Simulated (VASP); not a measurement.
# SrNbO3 (P4/mbm) in VASP: further runs

The runs below take SrNbO3 through single point, with PBEsol.

Everything below comes from runs of VASP 6.6.1. Logs are shortened: lines on timing, memory, paths and dates and some standing lists are left out, and cuts for length are marked.

**1. The cell of the first run**

The structure is tetragonal, space group P4/mbm (No. 127). The conventional cell has a = 5.640 Å, b = 5.640 Å, c = 4.049 Å, α = 90.00°, β = 90.00°, γ = 90.00°. Sr (site symmetry mmm) has 12 O at 2.65 to 3.04 Å and 8 Nb at 3.47 Å within 3.5 Å. Nb (site symmetry 4/m) has 6 O at 2.01 to 2.02 Å within 2.7 Å. O (site symmetry m2m) has 2 Nb at 2.01 Å and 2 Sr at 2.65 Å within 2.7 Å. Within 2.7 Å of O (site symmetry 4/m) lie 2 Nb at 2.02 Å.

**2. Single point, PBEsol**

Input file INCAR:

```
PREC     = Accurate       # precision mode
ENCUT    = 520            # plane-wave cutoff, eV
EDIFF    = 1E-7           # SCF threshold, eV
ISMEAR   = 1              # smearing method
SIGMA    = 0.2            # smearing width, eV
LREAL    = F              # projectors in reciprocal space
LASPH    = T              # aspherical terms in the spheres
NELM     = 60             # most SCF steps
ALGO     = Normal         # electronic algorithm
ISIF     = 2              # what is computed and relaxed
LWAVE    = F              # write WAVECAR
LCHARG   = F              # write CHGCAR
GGA      = PS             # functional
NBANDS   = 52             # bands
```

Input file KPOINTS:

```
Automatic mesh
0
Gamma
  6 6 10
```

Input file POSCAR:

```
SrNbO3
1.0
    5.6401639942      0.0000000000      0.0000000000
    0.0000000000      5.6401639942      0.0000000000
    0.0000000000      0.0000000000      4.0489542353
Sr Nb O
2 2 6
Direct
    0.0000000000      0.5000000000      0.5000000000
    0.5000000000      0.0000000000      0.5000000000
    0.0000000000      0.0000000000      0.0000000000
    0.5000000000      0.5000000000      0.0000000000
    0.2849063562      0.2150936438      0.0000000000
    0.7150936438      0.7849063562      0.0000000000
    0.7849063562      0.2849063562      0.0000000000
    0.2150936438      0.7150936438      0.0000000000
    0.0000000000      0.0000000000      0.5000000000
    0.5000000000      0.5000000000      0.5000000000
```

Potentials or basis: VASP PAW PBE potentials, release 64 (Sr_sv, Nb_sv, O).

Command:

```bash
cat potpaw_PBE.64/Sr_sv/POTCAR potpaw_PBE.64/Nb_sv/POTCAR potpaw_PBE.64/O/POTCAR > POTCAR
mpirun -np 1 vasp_std > vasp.out
```

OUTCAR:

```text
PREC = Accurate
   ENCUT = 520
   EDIFF = 1E-7
   ISMEAR = 1
   LREAL = F
   LASPH = T
   NELM = 60
   ISIF = 2
   GGA = PS

 ion  position               nearest neighbor table
   1  0.000  0.500  0.500-   7 2.65   8 2.65   7 2.65   8 2.65   9 2.82  10 2.82   9 2.82  10 2.82
                             5 3.04   6 3.04   5 3.04   6 3.04   3 3.47   4 3.47   3 3.47   3 3.47
   2  0.500  0.000  0.500-   5 2.65   6 2.65   5 2.65   6 2.65   9 2.82  10 2.82  10 2.82   9 2.82
                             7 3.04   8 3.04   7 3.04   8 3.04   3 3.47   4 3.47   4 3.47   3 3.47
   3  0.000  0.000  0.000-   5 2.01   6 2.01   7 2.01   8 2.01   9 2.02   9 2.02   1 3.47   1 3.47
                             2 3.47   2 3.47   1 3.47   1 3.47   2 3.47   2 3.47
   4  0.500  0.500  0.000-   5 2.01   6 2.01   7 2.01   8 2.01  10 2.02  10 2.02   1 3.47   1 3.47
                             2 3.47   2 3.47   2 3.47   2 3.47   1 3.47   1 3.47
   5  0.285  0.215  0.000-   3 2.01   4 2.01   2 2.65   2 2.65   1 3.04   1 3.04
   6  0.715  0.785  0.000-   3 2.01   4 2.01   2 2.65   2 2.65   1 3.04   1 3.04
   7  0.785  0.285  0.000-   3 2.01   4 2.01   1 2.65   1 2.65   2 3.04   2 3.04
   8  0.215  0.715  0.000-   3 2.01   4 2.01   1 2.65   1 2.65   2 3.04   2 3.04
   9  0.000  0.000  0.500-   3 2.02   3 2.02   1 2.82   2 2.82   1 2.82   2 2.82
  10  0.500  0.500  0.500-   4 2.02   4 2.02   1 2.82   2 2.82   2 2.82   1 2.82

  LATTYP: Found a simple tetragonal cell.
 ALAT       =     5.6401639942
 C/A-ratio  =     0.7178788134

  Lattice vectors:

 A1 = (   5.6401639942,   0.0000000000,   0.0000000000)
 A2 = (   0.0000000000,   5.6401639942,   0.0000000000)
 A3 = (   0.0000000000,   0.0000000000,   4.0489542353)

Analysis of symmetry for initial positions (statically):
=====================================================================
 Subroutine PRICEL returns:
 Original cell was already a primitive cell.

 Routine SETGRP: Setting up the symmetry group for a
 simple tetragonal supercell.

 Subroutine GETGRP returns: Found 16 space group operations
 (whereof  8 operations were pure point group operations)
 out of a pool of 16 trial point group operations.

The static configuration has the point symmetry C_4h.
 The point group associated with its full space group is D_4h.

Analysis of symmetry for dynamics (positions and initial velocities):
=====================================================================
 Subroutine PRICEL returns:
 Original cell was already a primitive cell.

 Routine SETGRP: Setting up the symmetry group for a
 simple tetragonal supercell.

 Subroutine GETGRP returns: Found 16 space group operations
 (whereof  8 operations were pure point group operations)
 out of a pool of 16 trial point group operations.

The dynamic configuration has the point symmetry C_4h.
 The point group associated with its full space group is D_4h.

 Subroutine INISYM returns: Found 16 space group operations
 (whereof  8 operations are pure point group operations),
 and found     1 'primitive' translations

----------------------------------------------------------------------------------------

                                     Primitive cell

  volume of cell :     128.8031

  direct lattice vectors                    reciprocal lattice vectors
     5.640163994  0.000000000  0.000000000     0.177299809  0.000000000  0.000000000
     0.000000000  5.640163994  0.000000000     0.000000000  0.177299809  0.000000000
     0.000000000  0.000000000  4.048954235     0.000000000  0.000000000  0.246977353

  length of vectors
     5.640163994  5.640163994  4.048954235     0.177299809  0.177299809  0.246977353

  position of ions in fractional coordinates (direct lattice)
     0.000000000  0.500000000  0.500000000
     0.500000000  0.000000000  0.500000000
     0.000000000  0.000000000  0.000000000
     0.500000000  0.500000000  0.000000000
     0.284906356  0.215093644  0.000000000
     0.715093644  0.784906356  0.000000000
     0.784906356  0.284906356  0.000000000
     0.215093644  0.715093644  0.000000000
     0.000000000  0.000000000  0.500000000
     0.500000000  0.500000000  0.500000000

  ion indices of the primitive-cell ions
   primitive index   ion index
                 1           1
                 2           2
                 3           3
                 4           4
                 5           5
                 6           6
                 7           7
                 8           8
                 9           9
                10          10

----------------------------------------------------------------------------------------

 KPOINTS: Automatic mesh

Automatic generation of k-mesh.
 Grid dimensions read from file:
 generate k-points for:    6    6   10

 Generating k-lattice:

  Cartesian coordinates                     Fractional coordinates (reciprocal lattice)
     0.029549968  0.000000000  0.000000000     0.166666667  0.000000000  0.000000000
     0.000000000  0.029549968  0.000000000     0.000000000  0.166666667  0.000000000
     0.000000000  0.000000000  0.024697735     0.000000000  0.000000000  0.100000000

  Length of vectors
     0.029549968  0.029549968  0.024697735

  Shift w.r.t. Gamma in fractional coordinates (k-lattice)
     0.000000000  0.000000000  0.000000000

 Subroutine IBZKPT returns following result:
 ===========================================

 Found     60 irreducible k-points:

 Following reciprocal coordinates:
            Coordinates               Weight
  0.000000  0.000000  0.000000      1.000000
  0.166667  0.000000  0.000000      4.000000
  0.333333  0.000000  0.000000      4.000000
  0.500000  0.000000  0.000000      2.000000
  0.166667  0.166667  0.000000      4.000000
  0.333333  0.166667  0.000000      8.000000
[... 16 lines left out ...]
  0.333333  0.000000  0.200000      8.000000
  0.500000  0.000000  0.200000      4.000000
 [... further k-points ...]
   k-points           NKPTS =     60   k-points in BZ     NKDIM =     60   number of bands    NBANDS=     52
   number of dos      NEDOS =    301   number of ions     NIONS =     10
   total plane-waves  NPLWV =  52920
   dimension x,y,z NGX =    42 NGY =   42 NGZ =   30
   dimension x,y,z NGXF=    84 NGYF=   84 NGZF=   60
   ions per type =               2   2   6
   NGX,Y,Z   is equivalent  to a cutoff of  12.38, 12.38, 12.32 a.u.
   NGXF,Y,Z  is equivalent  to a cutoff of  24.76, 24.76, 24.64 a.u.
 SYSTEM =  unknown system
   PREC   = accura    normal or accurate (medium, high low for compatibility)
   ISTART =      0    job   : 0-new  1-cont  2-samecut
   ICHARG =      2    charge: 1-file 2-atom 10-const
   ISPIN  =      1    spin polarized calculation?
   LNONCOLLINEAR =      F non collinear calculations
   LSORBIT =      F    spin-orbit coupling
   LASPH  =      T    aspherical Exc in radial PAW
   ENCUT  =  520.0 eV  38.22 Ry    6.18 a.u.  10.49 10.49  7.53*2*pi/ulx,y,z
   NELM   =     60;   NELMIN=  2; NELMDL= -5     # of ELM steps
   EDIFF  = 0.1E-06   stopping-criterion for ELM
   LREAL  =      F    real-space projection
   EDIFFG = 0.1E-05   stopping-criterion for IOM
   NSW    =      0    number of steps for IOM
   IBRION =     -1    ionic relax: 0-MD 1-quasi-New 2-CG
   NFREE  =      0    steps in history (QN), initial steepest desc. (CG)
   ISIF   =      2    stress and relaxation
   ISYM   =      2    0-nonsym 1-usesym 2-fastsym
   POTIM  = 0.5000    time-step for ionic-motion
   TEBEG  =    0.0;   TEEND  =   0.0 temperature during run
   PSTRESS=    0.0 pullay stress
   NELECT =      82.0000    total number of electrons
   NUPDOWN=      -1.0000    fix difference up-down
   EMIN   =  10.00;   EMAX   =-10.00  energy-range for DOS
   EFERMI =   0.00;   METHOD = LEGACY
   ISMEAR =     1;   SIGMA  =   0.20  broadening in eV -4-tet -1-fermi 0-gaus
   EFERMI_NEDOS =   21; number of points for ismear=-14 and -15
   IALGO  =     38    algorithm
   IMIX   =      4    mixing-type and parameters
     AMIX     =   0.40;   BMIX     =  1.00
     AMIX_MAG =   1.60;   BMIX_MAG =  1.00
  volume/ion in A,a.u.               =      12.88        86.92
  Fermi-wavevector in a.u.,A,eV,Ry     =   1.408329  2.661355 26.985652  1.983389
  Thomas-Fermi vector in A             =   2.530497
   LORBIT       =      0    0 simple, 1 ext, 2 COOP (PROOUT), +10 PAW based schemes
   GGA     = PS    functional components
   LHFCALC =     F    Hartree Fock is set to
   AEXX    =    0.0000 exact exchange contribution
   IVDW    =     0    specifies the selected vdW correction
   LEPSILON=     F    determine dielectric tensor
   LRPA    =     F    only Hartree local field effects (RPA)
 non-spin polarized calculation
 Methfessel and Paxton  Order N= 1 SIGMA  =   0.20
  energy-cutoff  :      520.00
  volume of cell :      128.80
 maximum number of plane-waves:      3487
 NGX is ok and might be reduce to    42
   NGX = 21   NGY = 21   NGZ = 15

 number of electron      81.9999954 magnetization

 Free energy of the ion-electron system (eV)
  ---------------------------------------------------
  ext. energy  EPLUGINS =         0.00000000
  ---------------------------------------------------
  free energy    TOTEN  =       -86.19093273 eV

  energy without entropy =      -86.19507716  energy(sigma->0) =      -86.19231421

 E-fermi :   7.8057     XC(G=0): -11.4344

 val. band max:        7.7847973116   @ k =   0.3333   0.0000   0.1000
 cond. band min:       7.8216792962   @ k =   0.3333   0.0000   0.2000
 fundamental gap:      0.0368819847
 Fermi energy:         7.8056615108

 k-point     1 :       0.0000    0.0000    0.0000
  band No.  band energies     occupation
      1     -48.8211      2.00000
      2     -48.8152      2.00000
      3     -28.3612      2.00000
      4     -28.3293      2.00000
      5     -25.2259      2.00000
      6     -25.2259      2.00000
[... 44 lines left out ...]
     51      11.1950     -0.00000
     52      11.2045     -0.00000

 k-point     2 :       0.1667    0.0000    0.0000
  band No.  band energies     occupation
      1     -48.8207      2.00000
      2     -48.8156      2.00000
      3     -28.3595      2.00000
      4     -28.3320      2.00000
      5     -25.2150      2.00000
      6     -25.2140      2.00000
[... 44 lines left out ...]
     51      11.2430     -0.00000
     52      11.3831     -0.00000

 k-point     3 :       0.3333    0.0000    0.0000
  band No.  band energies     occupation
      1     -48.8196      2.00000
      2     -48.8167      2.00000
      3     -28.3547      2.00000
      4     -28.3389      2.00000
      5     -25.1851      2.00000
      6     -25.1821      2.00000
[... 44 lines left out ...]
     51      11.2560     -0.00000
     52      12.0181      0.00000
[... 1046 lines left out ...]
 k-point    23 :       0.3333    0.0000    0.2000
  band No.  band energies     occupation
      1     -48.8188      2.00000
      2     -48.8159      2.00000
      3     -28.3499      2.00000
      4     -28.3335      2.00000
      5     -25.1829      2.00000
      6     -25.1814      2.00000
[... 44 lines left out ...]
     51      11.7878     -0.00000
     52      12.1072      0.00000

 k-point    24 :       0.5000    0.0000    0.2000
  band No.  band energies     occupation
      1     -48.8173      2.00000
      2     -48.8173      2.00000
      3     -28.3419      2.00000
      4     -28.3419      2.00000
      5     -25.1419      2.00000
      6     -25.1419      2.00000
[... 44 lines left out ...]
     51      11.8246      0.00000
     52      11.8246      0.00000

 [... further k-points ...]

------------------------ aborting loop because EDIFF is reached ----------------------------------------

  FORCE on cell =-STRESS in cart. coord.  units (eV):
  Direction    XX          YY          ZZ          XY          YZ          ZX
  --------------------------------------------------------------------------------------
  -------------------------------------------------------------------------------------
  Total       -0.0210113     -0.0210113      0.0361368      0.0000000      0.0000000      0.0000000
  in kB       -0.2613590     -0.2613590      0.4495047      0.0000000      0.0000000      0.0000000
  external PRESSURE =      -0.0244044 kB  Pullay stress =       0.0000000 kB

 VOLUME and BASIS-vectors are now :
 -----------------------------------------------------------------------------
  energy-cutoff  :      520.00
  volume of cell :      128.80
      direct lattice vectors                 reciprocal lattice vectors
     5.640163994  0.000000000  0.000000000     0.177299809  0.000000000  0.000000000
     0.000000000  5.640163994  0.000000000     0.000000000  0.177299809  0.000000000
     0.000000000  0.000000000  4.048954235     0.000000000  0.000000000  0.246977353

 POSITION                                       TOTAL-FORCE (eV/Angst)
 -----------------------------------------------------------------------------------
      0.00000      2.82008      2.02448         0.000000      0.000000      0.000000
      2.82008      0.00000      2.02448         0.000000      0.000000      0.000000
      0.00000      0.00000      0.00000         0.000000      0.000000      0.000000
      2.82008      2.82008      0.00000         0.000000      0.000000      0.000000
      1.60692      1.21316      0.00000        -0.017637      0.017637     -0.000000
      4.03325      4.42700      0.00000         0.017637     -0.017637      0.000000
      4.42700      1.60692      0.00000        -0.017637     -0.017637      0.000000
      1.21316      4.03325      0.00000         0.017637      0.017637      0.000000
      0.00000      0.00000      2.02448         0.000000      0.000000      0.000000
      2.82008      2.82008      2.02448         0.000000      0.000000      0.000000
 -----------------------------------------------------------------------------------
    total drift:                                0.000000      0.000000      0.000000

  FREE ENERGIE OF THE ION-ELECTRON SYSTEM (eV)
  ---------------------------------------------------
  free  energy   TOTEN  =       -86.1909327297 eV

  energy  without entropy=      -86.1950771645  energy(sigma->0) =      -86.19231421
```

It took 4.3 min on 1 thread of Intel Xeon 6975P-C (Granite Rapids), shared host; peak memory 0.45 GiB.

What came out:

| Property | Result |
| --- | --- |
| Free energy | -86.1909 eV |
| Pressure | 0.0 GPa |
| Largest force | 0.025 eV/Å |
| Band gap on the k mesh | zero (bands 41 and 42 overlap by 2.56 eV) |

Forces in eV/Å, atoms in the order of the input:
```
Sr   0.000  0.000  0.000
Sr   0.000  0.000  0.000
Nb   0.000  0.000  0.000
Nb   0.000  0.000  0.000
O   -0.018  0.018  0.000
O    0.018 -0.018  0.000
O   -0.018 -0.018  0.000
O    0.018  0.018  0.000
O    0.000  0.000  0.000
O    0.000  0.000  0.000
```

Levels at points of the mesh, in eV from the Fermi level:
| k point | band 38 | band 39 | band 40 | band 41 | band 42 | band 43 | band 44 | band 45 |
| --- | --- | --- | --- | --- | --- | --- | --- | --- |
| (0.00, 0.00, 0.00) | -4.08 | -4.08 | -4.08 | -1.32 | -1.32 | -1.13 | 1.36 | 1.36 |
| (0.50, 0.00, 0.00) | -4.54 | -4.33 | -4.33 | 0.04 | 0.04 | 0.21 | 0.21 | 0.73 |
| (0.50, 0.50, 0.00) | -4.34 | -4.31 | -4.31 | -0.97 | -0.97 | 1.22 | 1.22 | 1.36 |
| (0.00, 0.00, 0.50) | -3.83 | -3.70 | -3.70 | -0.87 | 1.33 | 1.33 | 2.06 | 2.64 |
| (0.50, 0.00, 0.50) | -4.46 | -4.15 | -4.15 | 0.96 | 0.96 | 1.69 | 1.69 | 1.79 |
| (0.50, 0.50, 0.50) | -4.80 | -3.83 | -3.83 | 1.25 | 1.25 | 1.38 | 1.38 | 2.27 |

Caveat: the PAW data sets were made with another functional, which shifts forces and pressure a little.

**3. Single point, PBEsol (atoms displaced along a vibrational mode)**

Input file INCAR:

```
SYSTEM = SrNbO3
ALGO     = Normal         ! electronic algorithm
EDIFF    = 1E-6           ! SCF threshold, eV
ENCUT    = 520            ! plane-wave cutoff, eV
GGA      = PS             ! functional
ISIF     = 2              ! what is computed and relaxed
ISMEAR   = 1              ! smearing method
LASPH    = .True.         ! aspherical terms in the spheres
LCHARG   = .False.        ! write CHGCAR
LREAL    = .False.        ! projectors in reciprocal space
LWAVE    = .False.        ! write WAVECAR
NBANDS   = 52             ! bands
NELM     = 100            ! most SCF steps
PREC     = Accurate       ! precision mode
SIGMA    = 0.2            ! smearing width, eV
```

Input file KPOINTS:

```
k-points
0
Gamma
  10 6 6
  0 0 0
```

Input file POSCAR:

```
SrNbO3
1.0
   -4.0179897552      0.0000000000      0.0000000000
    0.0000000000     -4.0179897552     -4.0179897552
    0.0000000000     -4.0179897552      4.0179897552
Sr Nb O
2 2 6
Direct
    0.5000000000      0.0000000000      0.5000000000
    0.5000000000      0.5000000000      0.0000000000
    0.0000000000      0.0000000000      0.0000000000
    0.0000000000      0.5000000000      0.5000000000
    1.0000000000      0.2674216472      0.2325783528
    1.0000000000      0.7325783528      0.7674216472
    0.0000000000      0.7674216472      0.2674216472
    0.0000000000      0.2325783528      0.7325783528
    0.5000000000      1.0000000000      0.0000000000
    0.5000000000      0.5000000000      0.5000000000
```

Potentials or basis: VASP PAW PBE potentials, release 64 (Sr_sv, Nb_sv, O).

Command:

```bash
cat potpaw_PBE.64/Sr_sv/POTCAR potpaw_PBE.64/Nb_sv/POTCAR potpaw_PBE.64/O/POTCAR > POTCAR
mpirun -np 1 vasp_std > vasp.out
```

It took 4.1 min on 1 thread of Intel Xeon 6975P-C (Granite Rapids), shared host; peak memory 0.44 GiB.

Results (log left out):

* Free energy: -86.1748 eV
* Pressure: -0.4 GPa
* Largest force: 0.036 eV/Å
* Band gap on the k mesh: zero (bands 41 and 42 overlap by 2.67 eV)

Forces in eV/Å, atoms in the order of the input:
```
Sr   0.000  0.000  0.000
Sr   0.000  0.000  0.000
Nb   0.000  0.000  0.000
Nb   0.000  0.000  0.000
O    0.000  0.000 -0.036
O    0.000  0.000  0.036
O    0.000 -0.036  0.000
O    0.000  0.036  0.000
O    0.000  0.000  0.000
O    0.000  0.000  0.000
```

Stress tensor (GPa, compression positive):
```
 0.76  0.00  0.00
 0.00 -0.92  0.00
 0.00  0.00 -0.92
```

Levels at points of the mesh, in eV from the Fermi level:
| k point | band 38 | band 39 | band 40 | band 41 | band 42 | band 43 | band 44 | band 45 |
| --- | --- | --- | --- | --- | --- | --- | --- | --- |
| (0.00, 0.00, 0.00) | -4.09 | -4.07 | -3.86 | -1.29 | -1.29 | -1.26 | 1.42 | 1.42 |
| (0.50, 0.00, 0.00) | -3.72 | -3.67 | -3.67 | -0.96 | 1.44 | 1.44 | 2.43 | 2.71 |
| (0.00, 0.50, 0.00) | -4.51 | -4.39 | -4.39 | 0.08 | 0.08 | 0.24 | 0.24 | 0.66 |
| (0.50, 0.50, 0.00) | -4.44 | -4.17 | -4.17 | 0.96 | 0.96 | 1.76 | 1.76 | 1.86 |
| (0.00, 0.50, 0.50) | -4.31 | -4.30 | -4.30 | -0.98 | -0.98 | 1.34 | 1.34 | 1.39 |
| (0.50, 0.50, 0.50) | -4.80 | -3.77 | -3.77 | 1.38 | 1.38 | 1.48 | 1.48 | 2.33 |

Caveat: the cell differs from its parent crystal (atoms displaced along a vibrational mode); the PAW data sets were made with another functional, which shifts forces and pressure a little.

(Continued in part 2 of 2.)

The gap in the log of VASP goes by the Fermi energy; the results here count the filled bands.